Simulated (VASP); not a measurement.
# YNiC2 (Amm2) in VASP: relaxation of cell and atoms with optB88-vdW

Aim: the relaxation of cell and atoms of YNiC2 with optB88-vdW.

Program: VASP 6.6.1. These are calculated values, not measurements. Logs are shortened: lines on timing, memory, paths and dates and some standing lists are left out, and cuts for length are marked.

### Step 1. The structure

It takes space group Amm2 (No. 38, orthorhombic). Conventional cell: a = 3.611 Å, b = 4.486 Å, c = 5.982 Å, α = 90.00°, β = 90.00°, γ = 90.00°. Y (site symmetry mm2) is surrounded by 8 C at 2.64 to 2.67 Å and 6 Ni at 2.95 Å. Ni (site symmetry mm2) is surrounded by 4 C at 1.93 to 1.98 Å. C (site symmetry m) has 1 C at 1.37 Å as nearest neighbours.

The cell is a database's computed one.

### Step 2. Relaxation of cell and atoms, optB88-vdW, collinear spin, ferromagnetic start

Input file INCAR:

```
SYSTEM = YNiC2
PREC = Accurate
ENCUT = 600
EDIFF = 1E-7
ISMEAR = -1
SIGMA = 0.05
LREAL = .FALSE.
LASPH = .TRUE.
NELM = 150
ALGO = Normal
ISIF = 3
LWAVE = .FALSE.
LCHARG = .FALSE.
ISPIN = 2
MAGMOM = 0 1 0 0
LORBIT = 11
LMAXMIX = 4
GGA = BO
LUSE_VDW = .TRUE.
AGGAC = 0.0
PARAM1 = 0.1833333333
PARAM2 = 0.22
IBRION = 2
NSW = 60
EDIFFG = -0.01
```

Input file KPOINTS:

```
Automatic mesh
0
G
  5 6 6
  0 0 0
```

Input file POSCAR:

```
YNiC2
1.0
    3.6105177600      0.0000000000      0.0000000000
    0.0000000000      2.2427958100      2.9912346600
    0.0000000000     -2.2427958100      2.9912346600
Y Ni C
1 1 2
Direct
    0.0000000000      0.0031364700      0.0031364700
    0.5000000000      0.6134320900      0.6134320900
    0.5000000000      0.1505910600      0.4558403800
    0.5000000000      0.4558403800      0.1505910600
```

Potentials or basis: VASP PAW PBE potentials, release 64 (Y_sv, Ni, C).

On the command line:

```sh
> cat potpaw_PBE.64/Y_sv/POTCAR potpaw_PBE.64/Ni/POTCAR potpaw_PBE.64/C/POTCAR > POTCAR
> mpirun -np 1 vasp_std > vasp.out
```

OUTCAR:

```text
SYSTEM = YNiC2
   PREC = Accurate
   ENCUT = 600
   EDIFF = 1E-7
   ISMEAR = -1
   LREAL = .FALSE.
   LASPH = .TRUE.
   NELM = 150
   ISIF = 3
   ISPIN = 2
   LORBIT = 11
   GGA = BO
   IBRION = 2
   NSW = 60
   EDIFFG = -0.01

 ion  position               nearest neighbor table
   1  0.000  0.003  0.003-   3 2.64   4 2.64   3 2.64   4 2.64   3 2.67   4 2.67   3 2.67   4 2.67
                             2 2.95   2 2.95   2 2.95   2 2.95   2 2.95   2 2.95
   2  0.500  0.613  0.613-   3 1.93   4 1.93   3 1.98   4 1.98   1 2.95   1 2.95   1 2.95   1 2.95
                             1 2.95   1 2.95
   3  0.500  0.151  0.456-   4 1.37   2 1.93   2 1.98   1 2.64   1 2.64   1 2.67   1 2.67
   4  0.500  0.456  0.151-   3 1.37   2 1.93   2 1.98   1 2.64   1 2.64   1 2.67   1 2.67

  LATTYP: Found a base centered orthorhombic cell.
 ALAT       =     4.4855916200
 B/A-ratio  =     1.3337079759
 C/A-ratio  =     0.8049145053

  Lattice vectors:

 A1 = (   0.0000000000,   2.2427958100,  -2.9912346600)
 A2 = (   0.0000000000,   2.2427958100,   2.9912346600)
 A3 = (   3.6105177600,   0.0000000000,   0.0000000000)

Analysis of symmetry for initial positions (statically):
=====================================================================
 Subroutine PRICEL returns:
 Original cell was already a primitive cell.

 Routine SETGRP: Setting up the symmetry group for a
 base centered orthorhombic supercell.

 Subroutine GETGRP returns: Found  4 space group operations
 (whereof  4 operations were pure point group operations)
 out of a pool of  8 trial point group operations.

The static configuration has the point symmetry C_2v.

Analysis of symmetry for dynamics (positions and initial velocities):
=====================================================================
 Subroutine PRICEL returns:
 Original cell was already a primitive cell.

 Routine SETGRP: Setting up the symmetry group for a
 base centered orthorhombic supercell.

 Subroutine GETGRP returns: Found  4 space group operations
 (whereof  4 operations were pure point group operations)
 out of a pool of  8 trial point group operations.

The dynamic configuration has the point symmetry C_2v.

Analysis of structural, dynamic, and magnetic symmetry:
=====================================================================
 Subroutine PRICEL returns:
 Original cell was already a primitive cell.

 Routine SETGRP: Setting up the symmetry group for a
 base centered orthorhombic supercell.

 Subroutine GETGRP returns: Found  4 space group operations
 (whereof  4 operations were pure point group operations)
 out of a pool of  8 trial point group operations.

The overall configuration has the point symmetry C_2v.

 Subroutine INISYM returns: Found  4 space group operations
 (whereof  4 operations are pure point group operations),
 and found     1 'primitive' translations

[... 134 lines left out ...]
  volume of cell :       48.44
 maximum number of plane-waves:      1637
 NGX is ok and might be reduce to    30
   NGX = 15   NGY = 15   NGZ = 15

--------------------------------------- Ionic step        1  -------------------------------------------

 number of electron      29.0000008 magnetization      -0.0000615

 number of electron      29.0000008 magnetization       0.0000260

 Free energy of the ion-electron system (eV)
  ---------------------------------------------------
  ext. energy  EPLUGINS =         0.00000000
  ---------------------------------------------------
  free energy    TOTEN  =       -24.32270102 eV

  energy without entropy =      -24.31063614  energy(sigma->0) =      -24.31666858

------------------------ aborting loop because EDIFF is reached ----------------------------------------

  FORCE on cell =-STRESS in cart. coord.  units (eV):
  Direction    XX          YY          ZZ          XY          YZ          ZX
  --------------------------------------------------------------------------------------
  -------------------------------------------------------------------------------------
  Total       -0.0419469      0.5957589      0.9830148      0.0000000      0.0000000      0.0000000
  in kB       -1.3873022     19.7034115     32.5110466      0.0000000      0.0000000      0.0000000
  external PRESSURE =      16.9423853 kB  Pullay stress =       0.0000000 kB
[... 107 lines left out ...]
  energy  without entropy=      -24.3165110273  energy(sigma->0) =      -24.32274515

Total vdW correction in eV:      4.1872398

[... ionic steps 4 to 10 ...]

--------------------------------------- Ionic step       11  -------------------------------------------

 number of electron      29.0000010 magnetization       0.0000000

 number of electron      29.0000010 magnetization      -0.0000000
[... 81 lines left out ...]
 number of electron      29.0000011 magnetization       0.0000000

 number of electron      29.0000011 magnetization      -0.0000000

 Free energy of the ion-electron system (eV)
  ---------------------------------------------------
  ext. energy  EPLUGINS =         0.00000000
  ---------------------------------------------------
  free energy    TOTEN  =       -24.33006578 eV

  energy without entropy =      -24.31734121  energy(sigma->0) =      -24.32370350

 E-fermi :   6.7728     XC(G=0): -11.6506

 val. band max:        6.7277846705   @ k =   0.2000  -0.3333   0.1667
 cond. band min:       6.7732853216   @ k =   0.4000   0.0000   0.0000
 fundamental gap:      0.0455006511
 Fermi energy:         6.7728364434

 spin component 1

 k-point     1 :       0.0000    0.0000    0.0000
  band No.  band energies     occupation
      1     -36.0193      1.00000
      2     -16.0159      1.00000
      3     -15.9533      1.00000
      4     -15.9178      1.00000
      5      -9.0693      1.00000
      6      -1.5666      1.00000
[... 517 lines left out ...]
     18      10.7945      0.00000
     19      11.7045      0.00000

 [... further k-points ...]

 spin component 2

 k-point     1 :       0.0000    0.0000    0.0000
  band No.  band energies     occupation
      1     -36.0193      1.00000
      2     -16.0159      1.00000
      3     -15.9533      1.00000
      4     -15.9178      1.00000
      5      -9.0693      1.00000
      6      -1.5666      1.00000
[... 554 lines left out ...]
  energy  without entropy=      -24.3173412146  energy(sigma->0) =      -24.32370350

Total vdW correction in eV:      4.1804165

 reached required accuracy - stopping structural energy minimisation

 total charge

# of ion       s       p       d       f       tot
--------------------------------------------------
    1        2.167   6.404   1.035   0.067   9.672
    2        0.514   0.697   8.445   0.000   9.656
    3        0.871   1.609   0.000   0.000   2.480
    4        0.871   1.609   0.000   0.000   2.480
--------------------------------------------------
tot          4.423  10.318   9.480   0.067  24.287

 magnetization (x)

# of ion       s       p       d       f       tot
--------------------------------------------------
    1        0.000  -0.000   0.000   0.000   0.000
    2       -0.000  -0.000   0.000   0.000   0.000
    3       -0.000  -0.000   0.000   0.000  -0.000
    4       -0.000  -0.000   0.000   0.000  -0.000
--------------------------------------------------
tot          0.000  -0.000   0.000   0.000   0.000
```

OSZICAR:

```text
N       E                     dE             d eps       ncg     rms          rms(c)
DAV:   1     0.207367246790E+03    0.20737E+03   -0.16214E+04  2964   0.192E+03
DAV:   2    -0.946210790264E+01   -0.21683E+03   -0.20908E+03  3037   0.395E+02
DAV:   3    -0.294491001977E+02   -0.19987E+02   -0.19322E+02  3504   0.112E+02
[... 121 lines left out ...]
DAV:   1    -0.243300671750E+02   -0.71411E-05   -0.43384E-04  2964   0.179E-01    0.187E-02
DAV:   2    -0.243300707217E+02   -0.35467E-05   -0.72184E-05  3932   0.116E-01    0.226E-02
DAV:   3    -0.243300662145E+02    0.45072E-05   -0.37904E-05  4408   0.876E-02    0.832E-03
DAV:   4    -0.243300657533E+02    0.46117E-06   -0.29157E-06  4034   0.187E-02    0.322E-03
DAV:   5    -0.243300657776E+02   -0.24292E-07   -0.14607E-07  2126   0.291E-03
  13 F= -.24330066E+02 E0= -.24323703E+02  d E =-.575592E-05  mag=     0.0000
```

CONTCAR:

```text
YNiC2
   1.00000000000000
     3.5909391300052556    0.0000000000000000    0.0000000000000000
     0.0000000000000000    2.2533625702536346    3.0184949741244402
     0.0000000000000000   -2.2533625702536346    3.0184949741244402
  Y               Ni              C
     1     1     2
Direct
     0.0000000000000000    0.0018376588906349    0.0018376588906349
     0.5000000000000000    0.6147478109786318    0.6147478109786318
     0.5000000000000000    0.1518439396226005    0.4545705905081318
     0.5000000000000000    0.4545705905081318    0.1518439396226005

  0.00000000E+00  0.00000000E+00  0.00000000E+00
  0.00000000E+00  0.00000000E+00  0.00000000E+00
  0.00000000E+00  0.00000000E+00  0.00000000E+00
  0.00000000E+00  0.00000000E+00  0.00000000E+00
```

Wall time 19 min (1 thread of AMD EPYC 7R13 (Zen 3), shared host); peak memory 0.42 GiB.

What came out:

* Free energy: -24.3301 eV
* Relaxed volume: 12.21 Å³/atom
* Relaxed cell: a = 3.591 Å, b = 3.767 Å, c = 3.767 Å, α = 73.48°, β = 90.00°, γ = 90.00°
* Space group after relaxing (to 0.05 Å): Amm2 (No. 38)
* Energy gained by relaxing: 1.8 meV/atom
* Ionic steps: 13
* Pressure after relaxing: 0.0 GPa
* Largest force after relaxing: 0.007 eV/Å
* Band gap on the k mesh: none (metal or under the smearing width)
* Net moment: 0.00 μB per cell
* Valence electrons inside the program's atomic spheres: Y 9.67; Ni 9.66; C 2.48

Forces on the atoms (eV/Å):
```
Y    0.000  0.000 -0.003
Ni   0.000  0.000  0.001
C    0.000 -0.007  0.001
C    0.000  0.007  0.001
```

The path:
| step | energy change (eV) | largest force (eV/Å) | pressure (GPa) | volume (Å³) |
| --- | --- | --- | --- | --- |
| 1 | 0.0000 | 0.1562 | 1.69 | 48.44 |
| 2 | -0.0047 | 0.0608 | -1.52 | 49.35 |
| 3 | -0.0063 | 0.0596 | -0.48 | 49.04 |
| 4 | -0.0069 | 0.1382 | 0.21 | 48.87 |
| 5 | -0.0069 | 0.1025 | 0.06 | 48.90 |
| 6 | -0.0072 | 0.0616 | 0.03 | 48.83 |
| 7 | -0.0072 | 0.0350 | 0.05 | 48.84 |
| 8 | -0.0073 | 0.0189 | -0.02 | 48.85 |
| 9 | -0.0073 | 0.0093 | -0.06 | 48.85 |
| 10 | -0.0073 | 0.0105 | 0.01 | 48.85 |
| 11 | -0.0074 | 0.0103 | -0.04 | 48.85 |
| 12 | -0.0074 | 0.0156 | -0.03 | 48.85 |
| 13 | -0.0074 | 0.0074 | -0.02 | 48.85 |

Final structure:
```
CELL_PARAMETERS angstrom
3.59094 0.00000 0.00000
0.00000 2.25336 3.01849
0.00000 -2.25336 3.01849
ATOMIC_POSITIONS crystal
Y 0.00000 0.00184 0.00184
Ni 0.50000 0.61475 0.61475
C 0.50000 0.15184 0.45457
C 0.50000 0.45457 0.15184
```

Levels at points of the mesh, in eV from the Fermi level:
Spin up:
```csv
k point,band 10,band 11,band 12,band 13,band 14,band 15,band 16,band 17,band 18,band 19
"(0.00, 0.00, 0.00)",-3.46,-2.66,-2.35,-2.00,-1.29,0.42,0.43,1.85,3.49,3.55
"(0.00, 0.50, 0.00)",-3.86,-2.91,-2.60,-2.03,-1.61,0.14,1.30,2.36,3.45,3.98
"(0.00, 0.50, 0.50)",-3.51,-3.36,-3.16,-2.31,-1.23,1.34,1.63,2.63,3.50,4.15
```
Spin down:
```tsv
k point	band 10	band 11	band 12	band 13	band 14	band 15	band 16	band 17	band 18	band 19
(0.00, 0.00, 0.00)	-3.46	-2.66	-2.35	-2.00	-1.29	0.42	0.43	1.85	3.49	3.55
(0.00, 0.50, 0.00)	-3.86	-2.91	-2.60	-2.03	-1.61	0.14	1.30	2.36	3.45	3.98
(0.00, 0.50, 0.50)	-3.51	-3.36	-3.16	-2.31	-1.23	1.34	1.63	2.63	3.50	4.15
```

Caveat: the PAW data sets were made with another functional, which shifts forces and pressure a little.
